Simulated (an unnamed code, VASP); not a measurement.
# K (bcc) in two plane-wave programs

One calculation is typed for both programs; each brings its own data sets. How far apart do they land? The cell is taken from a series of runs on this material, whose earlier steps may have relaxed, scaled, displaced or heated it; both programs get it as it stands.

Main program and level: unnamed code; plane waves, with VASP 6.6.1 beside it; r2SCANh with an exact-exchange share of 0.1.

## (1) The starting structure

Symmetry: Im-3m, No. 229, cubic system. The conventional cell has a = 5.337 Å, b = 5.337 Å, c = 5.337 Å, α = 90.00°, β = 90.00°, γ = 90.00°. Nearest to K lie 8 K at 4.62 Å.

## (2) the unnamed code: single point, r2SCANh with an exact-exchange share of 0.1

The unnamed code runs on its PAW soft_1 files.

A single point takes one fixed geometry, so differences don't come from the geometry; what else differs is listed under the comparison.

File input.yaml:

```yaml
crystal:
  lattice:
    - [-2.6684300484, 2.6684300484, 2.6684300484]
    - [2.6684300484, -2.6684300484, 2.6684300484]
    - [2.6684300484, 2.6684300484, -2.6684300484]
  atoms:
    - { symbol: K, position: [0.0, 0.0, 0.0] }
basis:
  ecutwfc: 500
  xc_grid: 2
hamiltonian:
  xc: r2scanh
  pseudopotentials: { kind: paw, paw: { folder: soft_1 } }
kpoints:
  mp_grid: { grid: [6, 6, 6] }
scf:
  occupations: { method: fermi_dirac, width: 0.05 }
  max_iter: 150
output:
  forces: true
  stress: true
checkpoint:
  write: "../K.r2scanh.run"
  compress: false
  write_wavefunctions: false
  write_every: 100000
```

On the command line:

```bash
> dft run input.yaml --threads 4 --pin off --max-ram 13189MiB --backend cpu --events-out ev --progress --plain --runs-dir out
```

Numbers of over 12 decimals in the logs are rounded to 6 here.

The log of the run:

```text
Warning: output.stress: scf.convergence.dr2_threshold = 1e-7 eV (the SCF's general default) is looser than the 1e-10 eV advised for a printed stress (1e-10 eV for each atom of the cell: 1). What an SCF threshold leaves in a stress goes as its square root, and in the free energy as the threshold itself, and one threshold admits the most on a small cell: [figures from the program's tests cut] Set scf.convergence.dr2_threshold to 1e-10 eV or tighter. The threshold is an SCF's pass mark: one that does not reach it within its budget of iterations ends unconverged, or closes short of it on a stop that the run arms, and scf.convergence.dr2_threshold's page says what that costs each kind of run
Warning: output.stress: scf.exx.energy_threshold = 1e-6 eV is looser than the 1e-8 eV advised for a stress under a hybrid functional (1e-8 eV for each atom of the cell: 1). Every SCF of the exchange loop can meet its threshold on dr2 while the loop round them stops early: no threshold on dr2 bounds what that leaves in the stress. Set scf.exx.energy_threshold to 1e-8 eV or tighter. The threshold is the loop's pass mark: a loop that does not reach it within its budget of cycles ends unconverged, and scf.exx.energy_threshold's page has the law
Engine: dft, x86_64-unknown-linux-gnu
Pseudopotentials: kind: paw
Pseudopotential: K, paw, valence charge 9, recommended cutoff 500 eV (meta_gga), soft_1/K.paw
Functional definition: r2SCANh
  parameter a = 0.1
  parameter k0 = 0.174
  parameter k1 = 0.065
  parameter a1 = 4.9479
  exchange = (1 - a)*r2scan_x(k0 = k0, k1 = k1, a1 = a1) + a*exact_x
  correlation = r2scan_c
Crystal: 1 atoms, lattice volume = 76.002 Å³
Basis set: ecut = 500 eV, 1961 PW (Γ), exchange–correlation on 72×72×72 points (8 copies of the dense FFT grid, shifted against one another)
Bands: 9, of which v1, the nominal top of the filled ones, is band 5 counted from 1 (4 counted from 0)
Symmetry: 48 space group operations
Space group: Im-3m (ITA 229), of the structure as read, at distance tolerance 4.2e-5 Å
k-points: 16 of 216
Non-local potential: K, projectors of the file, l = 0: 3, l = 1: 2, l = 2: 2
PAW form: soft (Blöchl's): semilocal exchange-correlation on the pseudo side does not see the compensation charge
PAW frozen core: K, regenerated for the run's functional, and the local potential with it (the file was generated under x = pbe(κ = 0.804, μ = 0.219515), c = pbe(β = 0.066725))
PAW one-centre angular grid: K, 302 points (default); XC on 160 Gauss nodes
Initial density: superposition of atomic densities (chi_scale 0.1, normalization cell)
Initial wavefunctions: pseudopotential atomic-orbital guess
Functional: x = r2scan, c = r2scan; τ floored in thin density (d = 2e-4 eV/Å³), warm-up for x = 0.9 r2scan + 0.1 exact, c = r2scan; τ floored in thin density (d = 2e-4 eV/Å³)
iter 1 solved again at ethr=2.79e-4 eV; its pass at ethr=1.00e-1 eV (dr2=2.51e-2 eV) is discarded
SCF iter   1: F=—  HF=-1542.461619 eV  |F-HF|=—  |Δ(HF+E_count)|=         —  Δρ=4.46e-3  dr2=2.61e-2  dr2_τ=5.57e-4  ethr=2.79e-4  ⟨swp⟩=10.4  Hψ=1264  notcnv=0
preconditioner: auto → none  [insulator: Δε(μ)=0.299 eV  Ē_g=4.560 eV  σ=0.050 eV  W_gap=0.56  n_scr=12 (ndim 8)  ℏωp=4.3 eV  f_vac=0.000  D(μ)=2.20/eV (n_scr^D=12)]
SCF iter   2: F=—  HF=-1542.464364 eV  |F-HF|=—  |Δ(HF+E_count)|=   2.75e-3  Δρ=1.62e-3  dr2=3.67e-3  dr2_τ=2.79e-4  ethr=2.79e-4  ⟨swp⟩=4.2  Hψ=427  notcnv=0  defer=2
iter 3 solved again at ethr=2.78e-6 eV; its pass at ethr=4.08e-5 eV (dr2=2.51e-4 eV) is discarded
SCF iter   3: F=—  HF=-1542.466652 eV  |F-HF|=—  |Δ(HF+E_count)|=   2.29e-3  Δρ=5.65e-4  dr2=2.49e-4  dr2_τ=1.91e-5  ethr=2.78e-6  ⟨swp⟩=2.1  Hψ=598  notcnv=0  defer=1
SCF iter   4: F=—  HF=-1542.466967 eV  |F-HF|=—  |Δ(HF+E_count)|=   3.15e-4  Δρ=5.43e-5  dr2=9.78e-7  dr2_τ=2.62e-7  ethr=2.77e-6  ⟨swp⟩=3.1  Hψ=326  notcnv=0  defer=3
SCF iter   5: F=—  HF=-1542.466968 eV  |F-HF|=—  |Δ(HF+E_count)|=   1.58e-6  Δρ=2.64e-6  dr2=4.73e-9  dr2_τ=3.74e-9  ethr=1.09e-8  ⟨swp⟩=4.1  Hψ=317  notcnv=0  defer=1
SCF iter   6: F=-1542.466968 eV  HF=-1542.466968 eV  |F-HF|=4.25e-11  |Δ(HF+E_count)|=   4.20e-8  Δρ=5.40e-7  dr2=7.50e-11  dr2_τ=4.70e-11  ethr=5.26e-11  ⟨swp⟩=4.2  Hψ=318  notcnv=0  defer=1
SCF 1 converged in 6 iterations: F = -1542.466968 eV  dr2 = 7.50e-11
  greatest PAW one-centre occupation: 0.990 electrons in one spin orbital (limit 2), on the K atom at site 0 (counted from 0), in its partial waves of l = 0
Initial density: handed on by an earlier stage of this run
Initial wavefunctions: those handed on with the density
Functional: x = 0.9 r2scan + 0.1 exact, c = r2scan; τ floored in thin density (d = 2e-4 eV/Å³)
Frozen-core exchange: fock
iter 1 solved again at ethr=3.55e-8 eV; its pass at ethr=1.00e-1 eV (dr2=3.19e-6 eV) is discarded
SCF iter   1: F=—  HF=-1542.422389 eV  |F-HF|=—  |Δ(HF+E_count)|=         —  Δρ=1.58e-4  dr2=5.73e-6  dr2_τ=1.55e-5  ethr=3.55e-8  ⟨swp⟩=12.0  Hψ=1149  notcnv=1
preconditioner: auto → none  [insulator: Δε(μ)=0.393 eV  Ē_g=4.911 eV  σ=0.050 eV  W_gap=0.56  n_scr=12 (ndim 8)  ℏωp=4.3 eV  f_vac=0.000  D(μ)=2.19/eV (n_scr^D=12)]
SCF iter   2: F=—  HF=-1542.422415 eV  |F-HF|=—  |Δ(HF+E_count)|=   2.54e-5  Δρ=7.71e-5  dr2=1.48e-6  dr2_τ=2.16e-7  ethr=3.55e-8  ⟨swp⟩=3.8  Hψ=316  notcnv=0  defer=1
SCF iter   3: F=-1542.422415 eV  HF=-1542.422415 eV  |F-HF|=2.32e-8  |Δ(HF+E_count)|=   3.03e-8  Δρ=1.42e-5  dr2=4.36e-8  dr2_τ=2.98e-8  ethr=1.64e-8  ⟨swp⟩=3.4  Hψ=299  notcnv=0  defer=3
SCF 2 converged in 3 iterations: F = -1542.422415 eV  dr2 = 4.36e-8
hybrid outer 1: dexx = +1.630e-5 eV, tail = 1.77e-7 eV
Frozen-core exchange: fock
SCF iter   1: F=—  HF=-1542.422415 eV  |F-HF|=—  |Δ(HF+E_count)|=         —  Δρ=1.69e-5  dr2=6.27e-8  dr2_τ=4.63e-8  ethr=9.83e-9  ⟨swp⟩=7.9  Hψ=598  notcnv=0
preconditioner: auto → none  [insulator: Δε(μ)=0.394 eV  Ē_g=4.914 eV  σ=0.050 eV  W_gap=0.56  n_scr=12 (ndim 8)  ℏωp=4.3 eV  f_vac=0.000  D(μ)=2.19/eV (n_scr^D=12)]
SCF iter   2: F=-1542.422415 eV  HF=-1542.422415 eV  |F-HF|=1.21e-9  |Δ(HF+E_count)|=   2.57e-8  Δρ=7.53e-6  dr2=9.66e-9  dr2_τ=1.63e-9  ethr=6.97e-10  ⟨swp⟩=2.6  Hψ=232  notcnv=0  defer=4
SCF 3 converged in 2 iterations: F = -1542.422415 eV  dr2 = 9.66e-9
  Residual-converged pass: ⟨swp⟩=3.2  Hψ=285  notcnv=0  max |occ|·‖R‖ = 2.3e-6 eV (tolerance 2.4e-6 eV)  dr2=9.41e-9  dr2_τ=1.74e-9  dr2_onsite=1.05e-9  max |Δocc| = 3.1e-13
hybrid outer 2: dexx = +2.005e-10 eV, tail = 2.48e-8 eV, Δε = 1.98e-4 eV (about 2.07e-4 eV left of the loop's levels)
hybrid SCF converged: 2 outer / 5 inner (+6 warm-up), last move |dexx| = 2.00e-10 eV, tail = 2.48e-8 eV
Stability not checked: this state was not tested for a lower state beside it, because the functional holds exact exchange (a hybrid, or Hartree-Fock), whose exchange loop this test does not read (fock_operator; see scf.lower_state_search)
Free energy (F): -1542.422415 eV
Frozen-core exchange: fock
Harris-Foulkes:  -1542.422415 eV  (|F-HF|=1.21e-9)
Internal energy: -1542.407155 eV  (E = F + TS)
E sigma→0 (E₀):  -1542.414785 eV
Entropy (-TS):   -0.015261 eV (-15.261 meV/atom)
Fermi energy:    1.713682 eV
--- Per-component energies (eV) ---
  E_band       = -157.559952
  E_kinetic    = 252.815558
  E_local      = -761.912951  (includes V_loc(G=0)·N_el)
  E_nonlocal   = 12.920048
  E_hartree    = 272.221841
  E_xc         = -120.258649
  E_vxc        = -166.526452  (∫ρ·V_xc dr)
  E_exx        = -10.835095  (= α·E_x^exact, valence–valence)
  E_paw        = -789.457112  (= ΣΔE_a)
  E_vpaw       = -27.297270  (= ΣTr[D̂ρ^β])
  E_aug_tail   = -0.000003  (compensation charges beyond the density's cutoff)
  E_vtau       = 9.667595  (kinetic-family band-sum trace: ∫τ·v_τ [+ j·A + Jᵃ·Aᵃ] dr)
  E_ewald      = -397.677409
  E_core_change = -0.223384  (= ΣΔE_core)
  E_smearing   = -0.015261  (= −TS)
  E_closure    = 0.000001  (closes the sum)
  Σ components = -1542.422415   (vs F -1542.422415, Δ=2.27e-13)
--- Forces (eV/Å), atoms counted from 1 ---
  atom   1  K      0.00000000    -0.00000000    -0.00000000
  max |Σ_I F_I| component: 8.15e-30 eV/Å
--- Stress (GPa, compression-positive) ---
        0.067585       0.000000       0.000000
       -0.000000       0.067585       0.000000
        0.000000      -0.000000       0.067585
  P = ⅓ Tr σ = 0.0676 GPa (0.676 kbar)
--- Band table (eV; the first three rows and the last of 16) ---
  k-point 0: bands = ["-33.0879", "-15.3236", "-15.3236", "-15.3236", "-0.8835", "6.7345", "6.7345"]
  k-point 1: bands = ["-33.0869", "-15.3398", "-15.3289", "-15.3236", "-0.4953", "5.9551", "6.2905"]
  k-point 2: bands = ["-33.0851", "-15.3715", "-15.3393", "-15.3235", "0.6273", "4.2189", "5.6834"]
  k-point 15: bands = ["-33.0812", "-15.3686", "-15.3686", "-15.3686", "3.7300", "3.7300", "5.5502"]
  guard bands above this table: 2 of the run's 9 bands. The solve was not asked for them (output.publish_guard_bands: true or output.eigenvalues: true publishes all)
```

The job ended after 8.1 s (4 threads of Intel Xeon Platinum 8488C (Sapphire Rapids), shared host; peak memory 1.4 GiB).

The run ends at a pressure of 0.07 GPa.

## (3) VASP: single point, r2SCANh with an exact-exchange share of 0.1

The same cell, functional, mesh and smearing now go to VASP, with its own data sets.

Lines of VASP's logs that name or quote its potential files are left out.

The run reads the wave functions of an earlier VASP run, which isn't shown here.

File INCAR:

```
SYSTEM = K
PREC = Accurate
ENCUT = 400
EDIFF = 1E-06
NELM = 100
ISMEAR = -1
SIGMA = 0.05
LREAL = .FALSE.
ALGO = Normal
LHFCALC = .TRUE.
AEXX = 0.1
METAGGA = R2SCAN
LASPH = .TRUE.
NBANDS = 10
PRECFOCK = Fast
LORBIT = 11
LWAVE = .FALSE.
LCHARG = .FALSE.
KPAR = 8
ISIF = 2
```

File POSCAR:

```
K
1.0
   -2.6684300484      2.6684300484      2.6684300484
    2.6684300484     -2.6684300484      2.6684300484
    2.6684300484      2.6684300484     -2.6684300484
K
1
Direct
    0.0000000000      0.0000000000      0.0000000000
```

File KPOINTS:

```
Automatic mesh
0
Gamma
6 6 6
0 0 0
```

Potentials, in the order of the species: K_sv (PBE family, release 64).

On the command line:

```bash
> mpirun -np 8 vasp_std
```

The log of the run:

```text
[banner, memory and clock lines left out]
running    8 mpi-ranks, on    1 nodes
 distrk:  each k-point on    1 cores,    8 groups
 distr:  one band on    1 cores,    1 groups

 POSCAR found type information on POSCAR K
 POSCAR found :  1 types and       1 ions
|                                                                             |
|           W    W    AA    RRRRR   N    N  II  N    N   GGGG   !!!           |
|           W    W   A  A   R    R  NN   N  II  NN   N  G    G  !!!           |
|           W    W  A    A  R    R  N N  N  II  N N  N  G       !!!           |
|           W WW W  AAAAAA  RRRRR   N  N N  II  N  N N  G  GGG   !            |
|           WW  WW  A    A  R   R   N   NN  II  N   NN  G    G                |
|           W    W  A    A  R    R  N    N  II  N    N   GGGG   !!!           |
|                                                                             |
|     For optimal performance we recommend to set                             |
|       NCORE = 2 up to number-of-cores-per-socket                            |
|     NCORE specifies how many cores store one orbital (NPAR=cpu/NCORE).      |
|     This setting can greatly improve the performance of VASP for DFT.       |
|     The default, NCORE=1 might be grossly inefficient on modern             |
|     multi-core architectures or massively parallel machines. Do your        |
|     Unfortunately you need to use the default for GW and RPA                |
|     calculations (for HF NCORE is supported but not extensively tested      |
|     yet).                                                                   |
|                                                                             |

|                                                                             |
|               ----> ADVICE to this user running VASP <----                  |
|                                                                             |
|     You enforced a specific xc type in the INCAR file but a different       |
|     [... a line on the potential file left out ...]
|     I HOPE YOU KNOW WHAT YOU ARE DOING!                                     |
|                                                                             |

 LDA part: xc-table for (None), standard interpolation
 found WAVECAR, reading the header
 POSCAR, INCAR and KPOINTS ok, starting setup
 FFT: planning ... GRIDC
 FFT: planning ... GRID_SOFT
 FFT: planning ... GRID
 reading WAVECAR
 the WAVECAR file was read successfully
 initial charge from wavefunction
 entering main loop
       N       E                     dE             d eps       ncg     rms          rms(c)
DAV:   1    -0.557991909920E+01   -0.55799E+01   -0.40909E-01   326   0.789E+00    0.170E+00
DAV:   2    -0.558161709841E+01   -0.16980E-02   -0.10323E-02   488   0.723E-01    0.101E+00
DAV:   3    -0.558209298727E+01   -0.47589E-03   -0.64687E-04   394   0.197E-01    0.585E-01
DAV:   4    -0.558232032143E+01   -0.22733E-03   -0.19520E-04   368   0.112E-01    0.339E-01
DAV:   5    -0.558242823341E+01   -0.10791E-03   -0.63244E-05   356   0.610E-02    0.200E-01
DAV:   6    -0.558247497293E+01   -0.46740E-04   -0.19283E-05   354   0.362E-02    0.119E-01
DAV:   7    -0.558249493671E+01   -0.19964E-04   -0.72625E-06   366   0.221E-02    0.713E-02
DAV:   8    -0.558250319648E+01   -0.82598E-05   -0.26163E-06   368   0.139E-02    0.432E-02
DAV:   9    -0.558250656892E+01   -0.33724E-05   -0.10485E-06   364   0.930E-03    0.264E-02
DAV:  10    -0.558250786712E+01   -0.12982E-05   -0.42194E-07   342   0.584E-03    0.162E-02
DAV:  11    -0.558250833388E+01   -0.46677E-06   -0.17704E-07   252   0.395E-03
   1 F= -.55825083E+01 E0= -.55748809E+01  d E =-.152548E-01
```

OUTCAR, selected parts (step 3):

```text
ion  position               nearest neighbor table
   1  0.000  0.000  0.000-

  LATTYP: Found a body centered cubic cell.
 ALAT       =     5.3368600968

 Subroutine GETGRP returns: Found 48 space group operations
 (whereof 48 operations were pure point group operations)

The static configuration has the point symmetry O_h .

 Found     16 irreducible k-points:

   k-points           NKPTS =     16   k-points in BZ     NKDIM =    216   number of bands    NBANDS=     10

   dimension x,y,z NGX =    30 NGY =   30 NGZ =   30
   dimension x,y,z NGXF=    60 NGYF=   60 NGZF=   60

   ENCUT  =  400.0 eV  29.40 Ry    5.42 a.u.   7.54  7.54  7.54*2*pi/ulx,y,z

   NELECT =       9.0000    total number of electrons

 k-points in reciprocal lattice and weights: Automatic mesh
   0.00000000  0.00000000  0.00000000       0.005
   0.16666667  0.00000000  0.00000000       0.056
   0.33333333  0.00000000  0.00000000       0.056
   0.50000000  0.00000000  0.00000000       0.028
   0.16666667  0.16666667  0.00000000       0.111
   0.33333333  0.16666667  0.00000000       0.222
   0.33333333  0.33333333  0.00000000       0.037
   0.16666667  0.16666667  0.16666667       0.037
   0.33333333  0.16666667  0.16666667       0.056
[...]
0.50000000  0.50000000  0.33333333       0.056
   0.50000000  0.50000000  0.50000000       0.005

  exchange ACFDT corr.  =         0.00000000  see jH, gK, PRB 81, 115126

 average (electrostatic) potential at core
       1 -40.6909

 E-fermi :  -0.1048

 k-point     1 :       0.0000    0.0000    0.0000
  band No.  band energies     occupation
      1     -34.9794      2.00000
      2     -17.2113      2.00000
      3     -17.2113      2.00000
      4     -17.2113      2.00000
      5      -2.7013      2.00000
      6       4.9170      0.00000
      7       4.9171      0.00000
      8       4.9171      0.00000
      9       5.8812      0.00000
     10       5.8812      0.00000

 k-point     2 :       0.1667    0.0000    0.0000
  band No.  band energies     occupation
      1     -34.9785      2.00000
      2     -17.2271      2.00000
      3     -17.2164      2.00000
      4     -17.2112      2.00000
      5      -2.3153      2.00000
      6       4.1368      0.00000
      7       4.4718      0.00000
      8       5.1925      0.00000
      9       5.6083      0.00000
     10       5.7776      0.00000

 k-point     3 :       0.3333    0.0000    0.0000
  band No.  band energies     occupation
      1     -34.9766      2.00000
      2     -17.2583      2.00000
      3     -17.2267      2.00000
      4     -17.2111      2.00000
      5      -1.1975      2.00000
      6       2.4009      0.00000
      7       3.8634      0.00000
      8       5.7140      0.00000
      9       5.8514      0.00000
     10       5.9863      0.00000

  Total        0.0284852      0.0284852      0.0284852     -0.0000000     -0.0000000      0.0000000
  in kB        0.6004860      0.6004860      0.6004860     -0.0000000     -0.0000000      0.0000000
  external PRESSURE =       0.6004860 kB  Pullay stress =       0.0000000 kB

  energy-cutoff  :      400.00
  volume of cell :       76.00
      direct lattice vectors                 reciprocal lattice vectors
    -2.668430048  2.668430048  2.668430048     0.000000000  0.187376094  0.187376094
     2.668430048 -2.668430048  2.668430048     0.187376094  0.000000000  0.187376094
     2.668430048  2.668430048 -2.668430048     0.187376094  0.187376094  0.000000000

 POSITION                                       TOTAL-FORCE (eV/Angst)
 -----------------------------------------------------------------------------------
      0.00000      0.00000      0.00000         0.000000     -0.000000      0.000000
 -----------------------------------------------------------------------------------
    total drift:                                0.000000     -0.000000     -0.000000

  FREE ENERGIE OF THE ION-ELECTRON SYSTEM (eV)
  ---------------------------------------------------
  free  energy   TOTEN  =        -5.5825083339 eV

  energy  without entropy=       -5.5672534983  energy(sigma->0) =       -5.57488092

 total charge
# of ion       s       p       d       tot
------------------------------------------
    1        1.976   5.663   0.004   7.643

[... 3 further parts left out ...]
```

The k-mesh is coarse for unscreened exact exchange, which converges slowly with it.

## (4) Differences

Known differences besides the potentials themselves: exact exchange at q = 0 is treated differently, which shows on coarse meshes; VASP keeps PBE cores, the unnamed code makes them for the functional; the cutoff is 500 eV in the unnamed code and 400 eV in VASP; VASP takes a coarser grid for exact exchange (PRECFOCK = Fast). Total energies have different zeros and are not compared.

Both answers:

| quantity | unnamed code | VASP | difference |
| --- | --- | --- | --- |
| pressure (GPa) | 0.07 | 0.06 | +0.01 |

## (5) Outcome

- difference in pressure (single point, r2SCANh with an exact-exchange share of 0.1): 0.0075 GPa

In words: The difference in pressure is 0.0075 GPa (single point, r2SCANh with an exact-exchange share of 0.1), within the 1 GPa picked in this series as the mark of a large difference. How closely two codes agree says nothing of how well the functional describes the real material.

[Lines on the potential files, build, host, timing and source positions are cut from VASP's logs without a mark.]

[Logs are printed without paths, hosts, clocks, repeated set-up lines and the standing remarks that a program may print on its own settings, such as how far it seeks lower states.]

[Hosts, paths, dates, database ids (printed as entryN), source tags and the programs' standing remarks are cut or masked in the printed files.]

[VASP runs that did not converge can be left out without a line of their own.]
